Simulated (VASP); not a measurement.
# Lattice of LaSi3Ir across functionals and dispersion corrections

Which functional gives the lattice of LaSi3Ir as experiment finds it, and is a dearer one worth its cost? The levels: PBEsol, LDA, PBE, r2SCAN and PBEsol + D3(BJ). The start is a cell from a database of measured crystal structures.

Main program and level: VASP 6.6.1; PBEsol; plane waves and PAW (La, Si, Ir), in the first sound run; inputs show where later runs differ.

Experimental background.

For LaIrSi3, BaNiSn3-type tetragonal (arc-melted polycrystal annealed at 900 C, 300 K), “Physical properties of noncentrosymmetric superconductor LaIrSi3: A muSR study” (2014, arxiv:1407.6680) gives, by powder neutron diffraction, Rietveld: lattice constant a 4.2784 ± 0.0003 Å [room-temperature value, includes thermal expansion]; lattice constant c 9.8308 ± 0.0007 Å [room-temperature value, includes thermal expansion].

This is a report of a sequence of runs, with most program output left out.

**1. Starting point**

Before any relaxation, the start is as follows. Symmetry: I4mm, No. 107, tetragonal system. Conventional cell: a = 4.278 Å, b = 4.278 Å, c = 9.830 Å, α = 90.00°, β = 90.00°, γ = 90.00°. Nearest to La lie 12 Si at 3.15 to 3.34 Å and 5 Ir at 3.39 Å. Si has 2 Ir at 2.38 Å and 6 Si at 2.60 to 3.03 Å and 4 La at 3.17 to 3.34 Å nearest. Nearest to Si lie 1 Ir at 2.40 Å and 4 Si at 2.60 Å and 4 La at 3.15 Å. Nearest to Ir lie 5 Si at 2.38 to 2.40 Å and 5 La at 3.39 Å. Farther neighbours are not listed.

Structure file:

```xyz
5
Lattice="0.0000 -4.2780 0.0000 -4.2780 0.0000 0.0000 2.1390 -2.1390 -4.9150" Properties=species:S:1:pos:R:3 pbc="T T T"
La    0.0000    0.0000    0.0000
Si   -2.1390   -4.2780   -2.3445
Si    0.0000   -2.1390   -2.3445
Si   -2.1390   -2.1390   -0.8729
Ir    0.0000   -4.2780   -3.3884
```

**2. Relaxation with PBEsol**

Properties are meant for the cell that this level of theory prefers, so cell and atoms are relaxed first (ISIF = 3) until forces and stress are small; EDIFFG sets the threshold. PBEsol restores the gradient expansion of exchange and is tuned for the cells of solids.

File INCAR:

```
SYSTEM = LaSi3Ir
PREC = Accurate
ENCUT = 520
EDIFF = 1E-06
NELM = 100
ISMEAR = -1
SIGMA = 0.05
LREAL = .FALSE.
ALGO = Normal
GGA = PS
NBANDS = 22
LASPH = .TRUE.
LORBIT = 11
LWAVE = .FALSE.
LCHARG = .FALSE.
KPAR = 2
IBRION = 2
NSW = 60
ISIF = 3
EDIFFG = -0.01
```

File POSCAR:

```
LaSi3Ir
1.0
    0.0000000000     -4.2780000000      0.0000000000
   -4.2780000000      0.0000000000      0.0000000000
    2.1390000000     -2.1390000000     -4.9150000000
La Si Ir
1 3 1
Direct
    0.0000000000      0.0000000000      0.0000000000
    0.7615000000      0.7385000000      0.4770000000
    0.2615000000      0.2385000000      0.4770000000
    0.4112000000      0.5888000000      0.1776000000
    0.6553000000      0.3447000000      0.6894000000
```

File KPOINTS:

```
Automatic mesh
0
Gamma
6 6 6
0 0 0
```

PAW data sets: La, Si and Ir (PBE family, release 64).

The run is started by

```bash
$ mpirun -np 2 vasp_std
```

Run time: 3.2 min. Hardware: 2 MPI ranks of Intel Xeon Platinum 8488C (Sapphire Rapids), shared host; peak memory 0.51 GiB.

The k-mesh is coarse for a metal. The PAW data sets were made with PBE, which is usual practice but a small mismatch for other functionals. The run keeps the 8 symmetry operations of its start, so it cannot find a distortion of lower symmetry.

The steps of the relaxation:

| step | energy less that of the first step (eV) | largest force (eV/Å) | pressure (GPa) | volume (Å³) |
| --- | --- | --- | --- | --- |
| 1 | 0.0000 | 0.3535 | -1.54 | 89.95 |
| 2 | -0.0028 | 0.1351 | 2.01 | 87.72 |
| 3 | -0.0091 | 0.1975 | 0.34 | 88.72 |
| 4 | -0.0110 | 0.0530 | -0.09 | 88.90 |
| 5 | -0.0110 | 0.0385 | -0.07 | 88.89 |
| 6 | -0.0115 | 0.0221 | -0.01 | 88.82 |
| 7 | -0.0115 | 0.0224 | 0.01 | 88.81 |
| 8 | -0.0115 | 0.0157 | 0.01 | 88.82 |
| 9 | -0.0116 | 0.0047 | -0.02 | 88.86 |

| conventional cell, symmetrised | before | after | change |
| --- | --- | --- | --- |
| a (Å) | 4.278 | 4.254 | -0.6 % |
| b (Å) | 4.278 | 4.254 | -0.6 % |
| c (Å) | 9.830 | 9.821 | -0.1 % |
| volume (Å³/atom) | 17.99 | 17.77 | -1.2 % |

The atoms that moved most (Å, as changes of fractional coordinates times the final cell):

| atom | dx | dy | dz | length |
| --- | --- | --- | --- | --- |
| Ir5 | 0.000 | 0.000 | -0.018 | 0.018 |
| Si4 | 0.000 | 0.000 | 0.014 | 0.014 |
| La1 | 0.000 | 0.000 | -0.012 | 0.012 |
| Si2 | 0.000 | 0.000 | 0.008 | 0.008 |
| Si3 | 0.000 | 0.000 | 0.008 | 0.008 |

Final coordinates:

```xyz
5
Lattice="0.0000 -4.2539 0.0000 -4.2539 0.0000 0.0000 2.1270 -2.1270 -4.9107" Properties=species:S:1:pos:R:3 pbc="T T T"
La    0.0000    0.0000   -0.0118
Si   -2.1270   -4.2539   -2.3342
Si    0.0000   -2.1270   -2.3342
Si   -2.1270   -2.1270   -0.8583
Ir    0.0000   -4.2539   -3.4038
```

Numbers from this step:

```yaml
electrons: 32
bands: 22
irreducible_k_points: 30
symmetry_operations: 8
free_energy_toten: -37.00 eV
energy_at_zero_smearing: -37.00 eV
fermi_energy: 9.661 eV
pressure: -0.01517 GPa
metallic: yes
scf_cycles_over_all_ionic_steps: 65
```

It ends with a largest force of 0.005 eV/Å and a pressure of -0.02 GPa. The volume lies -1.2 % from that of the database's start, which holds the thermal and zero-point expansion of its experiment. The conventional cell has a = 4.254 and c = 9.821 Å.

**3. Relaxation with LDA**

This step: LDA; plane waves and PAW (La, Si, Ir) (VASP 6.6.1).

LDA, the lowest rung, knows the local density alone.

Edit INCAR of step 2 so:

```diff
@@ -9,3 +9,3 @@
 ALGO = Normal
-GGA = PS
+GGA = CA
 NBANDS = 22
```

POSCAR is that of step 2.

KPOINTS is that of step 2.

The run is started by

```bash
$ mpirun -np 2 vasp_std
```

The job ended after 3.2 min (2 MPI ranks; peak memory 0.46 GiB; 5.7 min of CPU time).

The PAW data sets were made with PBE, though LDA sets exist; this is a small mismatch.

Relaxation path:

| step | energy less that of the first step (eV) | largest force (eV/Å) | pressure (GPa) | volume (Å³) |
| --- | --- | --- | --- | --- |
| 1 | 0.0000 | 0.3092 | -3.11 | 89.95 |
| 2 | 0.0115 | 0.2624 | 4.64 | 85.48 |
| 3 | -0.0230 | 0.2617 | 0.18 | 87.90 |
| 4 | -0.0257 | 0.0355 | -0.04 | 87.94 |
| 5 | -0.0257 | 0.0349 | -0.05 | 87.94 |
| 6 | -0.0262 | 0.0223 | -0.03 | 87.89 |
| 7 | -0.0263 | 0.0240 | -0.02 | 87.87 |
| 8 | -0.0263 | 0.0148 | 0.03 | 87.85 |
| 9 | -0.0263 | 0.0085 | 0.10 | 87.82 |
| 10 | -0.0263 | 0.0040 | 0.09 | 87.84 |
| 11 | -0.0263 | 0.0081 | 0.03 | 87.88 |

| conventional cell, symmetrised | before | after | change |
| --- | --- | --- | --- |
| a (Å) | 4.278 | 4.239 | -0.9 % |
| b (Å) | 4.278 | 4.239 | -0.9 % |
| c (Å) | 9.830 | 9.779 | -0.5 % |
| volume (Å³/atom) | 17.99 | 17.58 | -2.3 % |

The atoms that moved most (Å, as changes of fractional coordinates times the final cell):

| atom | dx | dy | dz | length |
| --- | --- | --- | --- | --- |
| Ir5 | 0.000 | 0.000 | -0.019 | 0.019 |
| Si4 | 0.000 | 0.000 | 0.014 | 0.014 |
| La1 | 0.000 | 0.000 | -0.013 | 0.013 |
| Si2 | 0.000 | 0.000 | 0.009 | 0.009 |
| Si3 | 0.000 | 0.000 | 0.009 | 0.009 |

The relaxed structure:

```cif
data_structure
_symmetry_space_group_name_H-M 'P 1'
_symmetry_Int_Tables_number 1
_cell_length_a 4.2394
_cell_length_b 4.2394
_cell_length_c 5.7354
_cell_angle_alpha 111.690
_cell_angle_beta 68.310
_cell_angle_gamma 90.000
_cell_volume 87.88
loop_
_atom_site_label
_atom_site_type_symbol
_atom_site_fract_x
_atom_site_fract_y
_atom_site_fract_z
_atom_site_occupancy
La1 La 0.99869 0.00131 0.00263 1
Si2 Si 0.76241 0.73759 0.47517 1
Si3 Si 0.26241 0.23759 0.47517 1
Si4 Si 0.41259 0.58741 0.17483 1
Ir5 Ir 0.65340 0.34660 0.69320 1
```

This step gave:

```yaml
free_energy_toten: -38.28 eV
energy_at_zero_smearing: -38.27 eV
fermi_energy: 9.692 eV
pressure: 0.02767 GPa
scf_cycles_over_all_ionic_steps: 71
```

It ends at 17.58 Å³/atom, -2.3 % from the start, with 0.03 GPa left. The conventional cell has a = 4.239 and c = 9.779 Å.

**4. Relaxation with PBE**

This step: PBE; plane waves and PAW (La, Si, Ir) (VASP 6.6.1).

PBE, the usual starting point, adds the gradient of the density.

Edit INCAR of step 3 so:

```diff
@@ -9,3 +9,3 @@
 ALGO = Normal
-GGA = CA
+GGA = PE
 NBANDS = 22
```

POSCAR is that of step 3.

KPOINTS is that of step 3.

The run is started by

```bash
$ mpirun -np 2 vasp_std
```

Wall time 3.5 min (2 MPI ranks); peak memory 0.51 GiB; 6.3 min of CPU time.

The steps of the relaxation:

| step | energy less that of the first step (eV) | largest force (eV/Å) | pressure (GPa) | volume (Å³) |
| --- | --- | --- | --- | --- |
| 1 | 0.0000 | 0.4270 | 2.28 | 89.95 |
| 2 | 0.0043 | 0.2097 | -2.85 | 93.33 |
| 3 | -0.0140 | 0.1159 | -0.21 | 91.50 |
| 4 | -0.0151 | 0.0522 | 0.00 | 91.33 |
| 5 | -0.0151 | 0.0478 | 0.03 | 91.30 |
| 6 | -0.0155 | 0.0296 | 0.03 | 91.29 |
| 7 | -0.0156 | 0.0248 | 0.03 | 91.29 |
| 8 | -0.0157 | 0.0140 | -0.01 | 91.34 |
| 9 | -0.0157 | 0.0045 | -0.06 | 91.39 |

| conventional cell, symmetrised | before | after | change |
| --- | --- | --- | --- |
| a (Å) | 4.278 | 4.296 | +0.4 % |
| b (Å) | 4.278 | 4.296 | +0.4 % |
| c (Å) | 9.830 | 9.902 | +0.7 % |
| volume (Å³/atom) | 17.99 | 18.28 | +1.6 % |

The atoms that moved most (Å, as changes of fractional coordinates times the final cell):

| atom | dx | dy | dz | length |
| --- | --- | --- | --- | --- |
| La1 | 0.000 | 0.000 | -0.015 | 0.015 |
| Ir5 | 0.000 | 0.000 | -0.014 | 0.014 |
| Si4 | 0.000 | 0.000 | 0.013 | 0.013 |
| Si2 | 0.000 | 0.000 | 0.008 | 0.008 |
| Si3 | 0.000 | 0.000 | 0.008 | 0.008 |

Final coordinates:

```xyz
5
Lattice="0.0000 -4.2963 0.0000 -4.2963 0.0000 0.0000 2.1481 -2.1481 -4.9512" Properties=species:S:1:pos:R:3 pbc="T T T"
La    0.0000    0.0000   -0.0153
Si   -2.1481   -4.2963   -2.3537
Si    0.0000   -2.1481   -2.3537
Si   -2.1481   -2.1481   -0.8659
Ir    0.0000   -4.2963   -3.4277
```

It ends at 18.28 Å³/atom, +1.6 % from the start, with -0.06 GPa left. The conventional cell has a = 4.296 and c = 9.902 Å.

**5. Relaxation with r2SCAN**

This step: r2SCAN; plane waves and PAW (La, Si, Ir) (VASP 6.6.1).

r2SCAN adds the kinetic-energy density, costs more than a GGA and is run with LASPH.

Edit INCAR of step 4 so:

```diff
@@ -9,5 +9,5 @@
 ALGO = Normal
-GGA = PE
+METAGGA = R2SCAN
+LASPH = .TRUE.
 NBANDS = 22
-LASPH = .TRUE.
 LORBIT = 11
```

POSCAR is that of step 4.

KPOINTS is that of step 4.

The run is started by

```bash
$ mpirun -np 2 vasp_std
```

Run time: 11 min. Hardware: 2 MPI ranks; peak memory 0.55 GiB; 20 min of CPU time.

Relaxation path:

| step | energy less that of the first step (eV) | largest force (eV/Å) | pressure (GPa) | volume (Å³) |
| --- | --- | --- | --- | --- |
| 1 | 0.0000 | 0.3625 | 1.21 | 89.95 |
| 2 | -0.0004 | 0.1513 | -1.72 | 91.73 |
| 3 | -0.0059 | 0.1344 | -0.30 | 90.85 |
| 4 | -0.0072 | 0.0493 | 0.03 | 90.61 |
| 5 | -0.0072 | 0.0454 | 0.06 | 90.59 |
| 6 | -0.0077 | 0.0335 | 0.04 | 90.61 |
| 7 | -0.0077 | 0.0288 | 0.02 | 90.63 |
| 8 | -0.0078 | 0.0121 | 0.00 | 90.66 |
| 9 | -0.0078 | 0.0078 | -0.01 | 90.68 |

| conventional cell, symmetrised | before | after | change |
| --- | --- | --- | --- |
| a (Å) | 4.278 | 4.284 | +0.1 % |
| b (Å) | 4.278 | 4.284 | +0.1 % |
| c (Å) | 9.830 | 9.883 | +0.5 % |
| volume (Å³/atom) | 17.99 | 18.14 | +0.8 % |

The atoms that moved most (Å, as changes of fractional coordinates times the final cell):

| atom | dx | dy | dz | length |
| --- | --- | --- | --- | --- |
| Si4 | 0.000 | 0.000 | 0.017 | 0.017 |
| La1 | 0.000 | 0.000 | -0.014 | 0.014 |
| Ir5 | 0.000 | 0.000 | -0.013 | 0.013 |
| Si2 | 0.000 | 0.000 | 0.005 | 0.005 |
| Si3 | 0.000 | 0.000 | 0.005 | 0.005 |

Final coordinates:

```
La Si Ir
1.0
     0.00000   -4.28377    0.00000
    -4.28377    0.00000    0.00000
     2.14188   -2.14188   -4.94127
La Si Ir
1 3 1
Direct
  0.99854 0.00146 0.00292
  0.76202 0.73798 0.47597
  0.26202 0.23798 0.47597
  0.41293 0.58707 0.17413
  0.65399 0.34601 0.69201
```

It ends at 18.14 Å³/atom, +0.8 % from the start, with -0.01 GPa left. The conventional cell has a = 4.284 and c = 9.883 Å.

**6. Relaxation with PBEsol + D3(BJ)**

This step: PBEsol with D3(BJ); plane waves and PAW (La, Si, Ir) (VASP 6.6.1).

A dispersion term adds the long-range attraction that semilocal functionals lack. D3 with Becke-Johnson damping keeps a finite attraction at short range.

Edit INCAR of step 5 so:

```diff
@@ -9,5 +9,6 @@
 ALGO = Normal
-METAGGA = R2SCAN
+GGA = PS
+IVDW = 12
+NBANDS = 22
 LASPH = .TRUE.
-NBANDS = 22
 LORBIT = 11
```

POSCAR is that of step 5.

KPOINTS is that of step 5.

The run is started by

```bash
$ mpirun -np 2 vasp_std
```

Run time: 5.2 min. Hardware: 2 MPI ranks; peak memory 0.53 GiB.

Dispersion corrections of this kind ignore metallic screening and tend to overbind metals.

It ends at 17.19 Å³/atom, -4.4 % from the start, with 0.00 GPa left. The conventional cell has a = 4.204 and c = 9.729 Å. Against plain PBEsol, the dispersion term moves a by -1.2 % and c by -0.9 %.

**7. The cells as a table**

This step: relaxed cells at several levels; plane waves and PAW (VASP 6.6.1).

This step runs nothing: it gathers the runs above.

Lengths are those of the conventional cell; cost is the wall time of each run, as given at its step, times its ranks, without the set-up around it. Results by level, by row:

| level | volume (Å³/atom) | change from the start (%) | a (Å) | c (Å) | cost (core minutes) |
| --- | --- | --- | --- | --- | --- |
| PBEsol | 17.77 | -1.2 | 4.254 | 9.821 | 6.33 |
| LDA | 17.58 | -2.3 | 4.239 | 9.779 | 6.4 |
| PBE | 18.28 | 1.6 | 4.296 | 9.902 | 7.07 |
| r2SCAN | 18.14 | 0.8 | 4.284 | 9.883 | 22.6 |
| PBEsol + D3(BJ) | 17.19 | -4.4 | 4.204 | 9.729 | 10.4 |

**8. What came out**

| Item | Value |
| --- | --- |
| volume, PBEsol | 17.77 Å³/atom |
| volume, LDA | 17.58 Å³/atom |
| volume, PBE | 18.28 Å³/atom |
| volume, r2SCAN | 18.14 Å³/atom |
| volume, PBEsol + D3(BJ) | 17.19 Å³/atom |

What this shows: For LaSi3Ir the levels give volumes between 17.19 Å³/atom (PBEsol + D3(BJ)) and 18.28 Å³/atom (PBE), a spread of 6.3 %, while the cost of the finished runs spans a factor of 3.6. Within 1 % of experiment on every length: PBEsol, LDA, PBE and r2SCAN. The nearest, r2SCAN, took 3.6 times the core time of PBEsol and lowers the largest miss from 0.57 to 0.53 %. Thermal and zero-point expansion, often some tenths of a per cent in length, bear on this order: with the measured lengths lowered by an assumed 0.4 % the nearest becomes PBEsol. The costs hold the number of ionic steps as well as the price of the functional. Adding D3(BJ) to PBEsol changes the volume by -3.3 % (a by -1.2 % and c by -0.9 %). Pairwise corrections of the D and TS kind ignore the screening in a metal, so they may overbind here. Within 0.02 Å all end in space group I4mm; the runs can't lower the symmetry of the start. The k-sampling is coarse for a metal, so the Fermi level, pressures and the shape of the cell carry errors. Spin-orbit coupling is left out. Each is a single relaxation on the plane waves of the start cell, so larger changes of volume carry a basis-set error that was not tested here.

Comparison with the measured values:

| quantity | measured | PBEsol | LDA | PBE | r2SCAN | PBEsol + D3(BJ) |
| --- | --- | --- | --- | --- | --- | --- |
| lattice constant a (Å) | 4.2784 | 4.254 (-0.6 %) | 4.239 (-0.9 %) | 4.296 (+0.4 %) | 4.284 (+0.1 %) | 4.204 (-1.7 %) |
| lattice constant c (Å) | 9.8308 | 9.821 (-0.1 %) | 9.779 (-0.5 %) | 9.902 (+0.7 %) | 9.883 (+0.5 %) | 9.729 (-1.0 %) |

Measured values from arxiv:1407.6680 (2014).

**Verdict.** For the lattice constant a, of the levels listed nearest comes r2SCAN (+0.1 %, good agreement) and farthest PBEsol + D3(BJ) (-1.7 %, a clear miss). For the lattice constant c, of the levels listed nearest comes PBEsol (-0.1 %, good agreement) and farthest PBEsol + D3(BJ) (-1.0 %, fair agreement). The grades are ours: good and fair within 0.7 and 1.5 % for the lattice constant a and 0.8 and 2 % for the lattice constant c. Zero-point motion and thermal expansion (measured at up to 300 K) are not in the computed lattice constants.

[Lines on the potential files, build, host, timing and source positions are cut from VASP's logs without a mark.]

[Logs are printed without paths, hosts, clocks, repeated set-up lines and the standing remarks that a program may print on its own settings, such as how far it seeks lower states.]

[Hosts, paths, dates, database ids (printed as entryN), source tags and the programs' standing remarks are cut or masked in the printed files.]

[A measured line is paired with the nearest computed mode of its activity, which favours agreement.]

[In band tables of VASP the shares of atoms and orbitals are scaled to a sum of 1 inside the atoms' spheres.]
